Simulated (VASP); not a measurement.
# LuAl3 (Pm-3m) in VASP: notebook

The runs below take LuAl3 through single point, with r2SCAN.

Program: VASP 6.6.1. These are calculated values, not measurements. Logs are shortened: lines on timing, memory, paths and dates and some standing lists are left out, and cuts for length are marked.

### 1 The crystal as given

It takes space group Pm-3m (No. 221, cubic). Conventional cell: a = 4.169 Å, b = 4.169 Å, c = 4.169 Å, α = 90.00°, β = 90.00°, γ = 90.00°. Lu (site symmetry m-3m) has 12 Al at 2.95 Å as nearest neighbours. Al (site symmetry 4/mmm) has 4 Lu at 2.95 Å and 8 Al at 2.95 Å as nearest neighbours.

The cell comes from a database or a generator and needn't be the stable form of this composition.

### 2 Single point, r2SCAN

POSCAR

```
LuAl3
1.0
    4.1685400000      0.0000000000      0.0000000000
    0.0000000000      4.1685400000      0.0000000000
    0.0000000000      0.0000000000      4.1685400000
Lu Al
1 3
Direct
    0.0000000000      0.0000000000      0.0000000000
    0.0000000000      0.5000000000      0.5000000000
    0.5000000000      0.5000000000      0.0000000000
    0.5000000000      0.0000000000      0.5000000000
```

INCAR.step1

```
SYSTEM = LuAl3
  PREC = Accurate
  ENCUT = 520
  ISMEAR = -1
  SIGMA = 0.1
  LREAL = .False.
  LASPH = .True.
  NELM = 60
  NBANDS = 25
  GGA = PE
  ALGO = Normal
  EDIFF = 1E-4
  LWAVE = .True.
  LCHARG = .False.
```

INCAR.step2

```
SYSTEM = LuAl3
  PREC = Accurate
  ENCUT = 520
  EDIFF = 1E-6
  ISMEAR = -1
  SIGMA = 0.1
  LREAL = .False.
  LASPH = .True.
  NELM = 60
  ALGO = Normal
  ISIF = 2
  LWAVE = .False.
  LCHARG = .True.
  METAGGA = R2SCAN
  LMIXTAU = .True.
  LELF = .True.
  LVHAR = .True.
  NBANDS = 25
  ISTART = 1
```

KPOINTS

```
Automatic mesh
0
Gamma
  6 6 6
  0 0 0
```

Potentials or basis: VASP PAW PBE potentials, release 64 (Lu, Al).

Command:

```console
> cat potpaw_PBE.64/Lu/POTCAR potpaw_PBE.64/Al/POTCAR > POTCAR
> cp INCAR.step1 INCAR
> mpirun -np 1 vasp_std > vasp.out
> cp INCAR.step2 INCAR
> mpirun -np 1 vasp_std > vasp.out
```

OUTCAR:

```text
SYSTEM = LuAl3
   PREC = Accurate
   ENCUT = 520
   EDIFF = 1E-6
   ISMEAR = -1
   LREAL = .False.
   LASPH = .True.
   NELM = 60
   ISIF = 2
   METAGGA = R2SCAN
   ISTART = 1

 ion  position               nearest neighbor table
   1  0.000  0.000  0.000-   2 2.95   3 2.95   4 2.95   2 2.95   4 2.95   2 2.95   3 2.95   2 2.95
                             3 2.95   4 2.95   4 2.95   3 2.95
   2  0.000  0.500  0.500-   1 2.95   3 2.95   4 2.95   1 2.95   3 2.95   1 2.95   4 2.95   1 2.95
                             3 2.95   4 2.95   3 2.95   4 2.95
   3  0.500  0.500  0.000-   1 2.95   2 2.95   4 2.95   2 2.95   4 2.95   1 2.95   4 2.95   4 2.95
                             1 2.95   2 2.95   2 2.95   1 2.95
   4  0.500  0.000  0.500-   1 2.95   2 2.95   3 2.95   1 2.95   3 2.95   2 2.95   3 2.95   3 2.95
                             1 2.95   2 2.95   1 2.95   2 2.95

  LATTYP: Found a simple cubic cell.
 ALAT       =     4.1685400000

  Lattice vectors:

 A1 = (   4.1685400000,   0.0000000000,   0.0000000000)
 A2 = (   0.0000000000,   4.1685400000,   0.0000000000)
 A3 = (   0.0000000000,   0.0000000000,   4.1685400000)

Analysis of symmetry for initial positions (statically):
=====================================================================
 Subroutine PRICEL returns:
 Original cell was already a primitive cell.

 Routine SETGRP: Setting up the symmetry group for a
 simple cubic supercell.

 Subroutine GETGRP returns: Found 48 space group operations
 (whereof 48 operations were pure point group operations)
 out of a pool of 48 trial point group operations.

The static configuration has the point symmetry O_h .

Analysis of symmetry for dynamics (positions and initial velocities):
=====================================================================
 Subroutine PRICEL returns:
 Original cell was already a primitive cell.

 Routine SETGRP: Setting up the symmetry group for a
 simple cubic supercell.

 Subroutine GETGRP returns: Found 48 space group operations
 (whereof 48 operations were pure point group operations)
 out of a pool of 48 trial point group operations.

The dynamic configuration has the point symmetry O_h .

 Subroutine INISYM returns: Found 48 space group operations
 (whereof 48 operations are pure point group operations),
 and found     1 'primitive' translations

----------------------------------------------------------------------------------------

                                     Primitive cell

  volume of cell :      72.4356

  direct lattice vectors                    reciprocal lattice vectors
     4.168540000  0.000000000  0.000000000     0.239892144  0.000000000  0.000000000
     0.000000000  4.168540000  0.000000000     0.000000000  0.239892144  0.000000000
     0.000000000  0.000000000  4.168540000     0.000000000  0.000000000  0.239892144

  length of vectors
     4.168540000  4.168540000  4.168540000     0.239892144  0.239892144  0.239892144

  position of ions in fractional coordinates (direct lattice)
     0.000000000  0.000000000  0.000000000
     0.000000000  0.500000000  0.500000000
     0.500000000  0.500000000  0.000000000
     0.500000000  0.000000000  0.500000000

  ion indices of the primitive-cell ions
   primitive index   ion index
                 1           1
                 2           2
                 3           3
                 4           4

----------------------------------------------------------------------------------------

 KPOINTS: Automatic mesh

Automatic generation of k-mesh.
 Grid dimensions read from file:
 generate k-points for:    6    6    6

 Generating k-lattice:

  Cartesian coordinates                     Fractional coordinates (reciprocal lattice)
     0.039982024  0.000000000  0.000000000     0.166666667  0.000000000  0.000000000
     0.000000000  0.039982024  0.000000000     0.000000000  0.166666667  0.000000000
     0.000000000  0.000000000  0.039982024     0.000000000  0.000000000  0.166666667

  Length of vectors
     0.039982024  0.039982024  0.039982024

  Shift w.r.t. Gamma in fractional coordinates (k-lattice)
     0.000000000  0.000000000  0.000000000

 Subroutine IBZKPT returns following result:
 ===========================================

 Found     20 irreducible k-points:

 Following reciprocal coordinates:
            Coordinates               Weight
  0.000000  0.000000  0.000000      1.000000
  0.166667  0.000000  0.000000      6.000000
  0.333333  0.000000  0.000000      6.000000
  0.500000  0.000000  0.000000      3.000000
  0.166667  0.166667  0.000000     12.000000
  0.333333  0.166667  0.000000     24.000000
[... 12 lines left out ...]
  0.500000  0.500000  0.333333      6.000000
  0.500000  0.500000  0.500000      1.000000
   k-points           NKPTS =     20   k-points in BZ     NKDIM =     20   number of bands    NBANDS=     25
   number of dos      NEDOS =    301   number of ions     NIONS =      4
   total plane-waves  NPLWV =  32768
   dimension x,y,z NGX =    32 NGY =   32 NGZ =   32
   dimension x,y,z NGXF=    64 NGYF=   64 NGZF=   64
   ions per type =               1   3
   NGX,Y,Z   is equivalent  to a cutoff of  12.76, 12.76, 12.76 a.u.
   NGXF,Y,Z  is equivalent  to a cutoff of  25.52, 25.52, 25.52 a.u.
 SYSTEM =  LuAl3
   PREC   = accura    normal or accurate (medium, high low for compatibility)
   ISTART =      1    job   : 0-new  1-cont  2-samecut
   ICHARG =      0    charge: 1-file 2-atom 10-const
   ISPIN  =      1    spin polarized calculation?
   LNONCOLLINEAR =      F non collinear calculations
   LSORBIT =      F    spin-orbit coupling
   LASPH  =      T    aspherical Exc in radial PAW
   ENCUT  =  520.0 eV  38.22 Ry    6.18 a.u.   7.75  7.75  7.75*2*pi/ulx,y,z
   NELM   =     60;   NELMIN=  2; NELMDL=  0     # of ELM steps
   EDIFF  = 0.1E-05   stopping-criterion for ELM
   LREAL  =      F    real-space projection
   EDIFFG = 0.1E-04   stopping-criterion for IOM
   NSW    =      0    number of steps for IOM
   IBRION =     -1    ionic relax: 0-MD 1-quasi-New 2-CG
   NFREE  =      0    steps in history (QN), initial steepest desc. (CG)
   ISIF   =      2    stress and relaxation
   ISYM   =      2    0-nonsym 1-usesym 2-fastsym
   POTIM  = 0.5000    time-step for ionic-motion
   TEBEG  =    0.0;   TEEND  =   0.0 temperature during run
   PSTRESS=    0.0 pullay stress
   NELECT =      34.0000    total number of electrons
   NUPDOWN=      -1.0000    fix difference up-down
   EMIN   =  10.00;   EMAX   =-10.00  energy-range for DOS
   EFERMI =   0.00;   METHOD = LEGACY
   ISMEAR =    -1;   SIGMA  =   0.10  broadening in eV -4-tet -1-fermi 0-gaus
   EFERMI_NEDOS =   21; number of points for ismear=-14 and -15
   IALGO  =     38    algorithm
   IMIX   =      4    mixing-type and parameters
     AMIX     =   0.40;   BMIX     =  1.00
     AMIX_MAG =   1.60;   BMIX_MAG =  1.00
  volume/ion in A,a.u.               =      18.11       122.20
  Fermi-wavevector in a.u.,A,eV,Ry     =   1.272283  2.404267 22.023816  1.618705
  Thomas-Fermi vector in A             =   2.405170
   LORBIT       =      0    0 simple, 1 ext, 2 COOP (PROOUT), +10 PAW based schemes
   METAGGA = R2SCAN    functional components
   LHFCALC =     F    Hartree Fock is set to
   AEXX    =    0.0000 exact exchange contribution
   IVDW    =     0    specifies the selected vdW correction
   LEPSILON=     F    determine dielectric tensor
   LRPA    =     F    only Hartree local field effects (RPA)
 non-spin polarized calculation
  energy-cutoff  :      520.00
  volume of cell :       72.44
 maximum number of plane-waves:      1980
 NGX is ok and might be reduce to    32
   NGX = 15   NGY = 15   NGZ = 15

 number of electron      33.9999989 magnetization

 Free energy of the ion-electron system (eV)
  ---------------------------------------------------
  ext. energy  EPLUGINS =         0.00000000
  ---------------------------------------------------
  free energy    TOTEN  =       -60.07263298 eV

  energy without entropy =      -60.02581742  energy(sigma->0) =      -60.04922520

 E-fermi :   6.4954     XC(G=0): -11.5222

 val. band max:        6.1643193616   @ k =   0.3333   0.3333   0.0000
 cond. band min:       6.5072997098   @ k =   0.5000   0.3333   0.1667
 fundamental gap:      0.3429803482
 Fermi energy:         6.4953915577

 k-point     1 :       0.0000    0.0000    0.0000
  band No.  band energies     occupation
      1     -50.9981      2.00000
      2     -21.0830      2.00000
      3     -21.0830      2.00000
      4     -21.0830      2.00000
      5      -4.1200      2.00000
      6       1.5182      2.00000
[... 17 lines left out ...]
     24      11.5105      0.00000
     25      12.9776      0.00000

 k-point     2 :       0.1667    0.0000    0.0000
  band No.  band energies     occupation
      1     -50.9978      2.00000
      2     -21.0981      2.00000
      3     -21.0817      2.00000
      4     -21.0817      2.00000
      5      -3.8351      2.00000
      6       1.4844      2.00000
[... 17 lines left out ...]
     24      12.4365      0.00000
     25      13.2803      0.00000

 k-point     3 :       0.3333    0.0000    0.0000
  band No.  band energies     occupation
      1     -50.9974      2.00000
      2     -21.1281      2.00000
      3     -21.0793      2.00000
      4     -21.0793      2.00000
      5      -3.0094      2.00000
      6       0.0432      2.00000
[... 17 lines left out ...]
     24      12.3326      0.00000
     25      12.3326      0.00000

 k-point     4 :       0.5000    0.0000    0.0000
  band No.  band energies     occupation
      1     -50.9972      2.00000
      2     -21.1430      2.00000
      3     -21.0780      2.00000
      4     -21.0780      2.00000
      5      -1.8991      2.00000
      6      -1.4565      2.00000
[... 17 lines left out ...]
     24      11.8472      0.00000
     25      12.0632      0.00000

 k-point     5 :       0.1667    0.1667    0.0000
  band No.  band energies     occupation
      1     -50.9976      2.00000
      2     -21.0974      2.00000
      3     -21.0958      2.00000
      4     -21.0805      2.00000
      5      -3.5565      2.00000
      6       1.4897      2.00000
[... 17 lines left out ...]
     24      12.3862      0.00000
     25      12.5431      0.00000

 k-point     6 :       0.3333    0.1667    0.0000
  band No.  band energies     occupation
      1     -50.9972      2.00000
      2     -21.1262      2.00000
      3     -21.0937      2.00000
      4     -21.0781      2.00000
      5      -2.7512      2.00000
      6       0.2663      2.00000
[... 17 lines left out ...]
     24      12.2107      0.00000
     25      12.8868      0.00000
[... 281 lines left out ...]
 k-point    17 :       0.3333    0.3333    0.3333
  band No.  band energies     occupation
      1     -50.9962      2.00000
      2     -21.1182      2.00000
      3     -21.1161      2.00000
      4     -21.1161      2.00000
      5      -1.1191      2.00000
      6       1.3534      2.00000
[... 17 lines left out ...]
     24      12.5957      0.00000
     25      13.7709      0.00000

 k-point    18 :       0.5000    0.3333    0.3333
  band No.  band energies     occupation
      1     -50.9960      2.00000
      2     -21.1304      2.00000
      3     -21.1156      2.00000
      4     -21.1143      2.00000
      5      -0.3997      2.00000
      6       0.5485      2.00000
[... 17 lines left out ...]
     24      12.8252      0.00000
     25      13.7444      0.00000

 k-point    19 :       0.5000    0.5000    0.3333
  band No.  band energies     occupation
      1     -50.9958      2.00000
      2     -21.1284      2.00000
      3     -21.1284      2.00000
      4     -21.1131      2.00000
      5       0.2404      2.00000
      6       1.0221      2.00000
[... 17 lines left out ...]
     24      12.5857      0.00000
     25      15.4637      0.00000

 k-point    20 :       0.5000    0.5000    0.5000
  band No.  band energies     occupation
      1     -50.9956      2.00000
      2     -21.1263      2.00000
      3     -21.1263      2.00000
      4     -21.1263      2.00000
      5       1.2028      2.00000
      6       1.2028      2.00000
[... 17 lines left out ...]
     24      12.9657      0.00000
     25      17.1745      0.00000

------------------------ aborting loop because EDIFF is reached ----------------------------------------

  FORCE on cell =-STRESS in cart. coord.  units (eV):
  Direction    XX          YY          ZZ          XY          YZ          ZX
  --------------------------------------------------------------------------------------
  -------------------------------------------------------------------------------------
  Total       -0.1417907     -0.1417907     -0.1417907      0.0000000     -0.0000000      0.0000000
  in kB       -3.1362201     -3.1362201     -3.1362201      0.0000000     -0.0000000      0.0000000
  external PRESSURE =      -3.1362201 kB  Pullay stress =       0.0000000 kB

 VOLUME and BASIS-vectors are now :
 -----------------------------------------------------------------------------
  energy-cutoff  :      520.00
  volume of cell :       72.44
      direct lattice vectors                 reciprocal lattice vectors
     4.168540000  0.000000000  0.000000000     0.239892144  0.000000000  0.000000000
     0.000000000  4.168540000  0.000000000     0.000000000  0.239892144  0.000000000
     0.000000000  0.000000000  4.168540000     0.000000000  0.000000000  0.239892144

 POSITION                                       TOTAL-FORCE (eV/Angst)
 -----------------------------------------------------------------------------------
      0.00000      0.00000      0.00000         0.000000      0.000000      0.000000
      0.00000      2.08427      2.08427         0.000000      0.000000      0.000000
      2.08427      2.08427      0.00000         0.000000      0.000000      0.000000
      2.08427      0.00000      2.08427         0.000000      0.000000      0.000000
 -----------------------------------------------------------------------------------
    total drift:                               -0.000000      0.000000      0.000000

  FREE ENERGIE OF THE ION-ELECTRON SYSTEM (eV)
  ---------------------------------------------------
  free  energy   TOTEN  =       -60.0726329818 eV

  energy  without entropy=      -60.0258174211  energy(sigma->0) =      -60.04922520
```

Wall time 2 min (1 thread of Intel Xeon Platinum 8375C at 2.90GHz (Ice Lake), shared host); peak memory 0.2 GiB.

Results:

```
Free energy            : -60.0726 eV
Pressure               : -0.3 GPa
Band gap on the k mesh : none (metal or under the smearing width)
```

Levels at points of the mesh, in eV from the Fermi level:
```csv
k point,band 13,band 14,band 15,band 16,band 17,band 18,band 19,band 20,band 21,band 22
"(0.00, 0.00, 0.00)",-3.10,-3.10,-1.89,-1.89,-1.89,1.13,1.88,1.88,1.88,5.02
"(0.50, 0.00, 0.00)",-4.94,-2.08,-2.08,-1.88,0.66,1.07,1.07,1.46,2.51,3.05
"(0.50, 0.50, 0.00)",-4.94,-4.93,-4.93,-0.75,-0.75,1.04,1.61,2.83,3.34,3.34
"(0.50, 0.50, 0.50)",-4.95,-4.95,-4.44,-2.97,-2.97,-2.97,0.47,4.40,4.40,6.47
```

Caveat: the PAW data sets were made with another functional, which shifts forces and pressure a little.

(Part 1 of 2 ends here.)
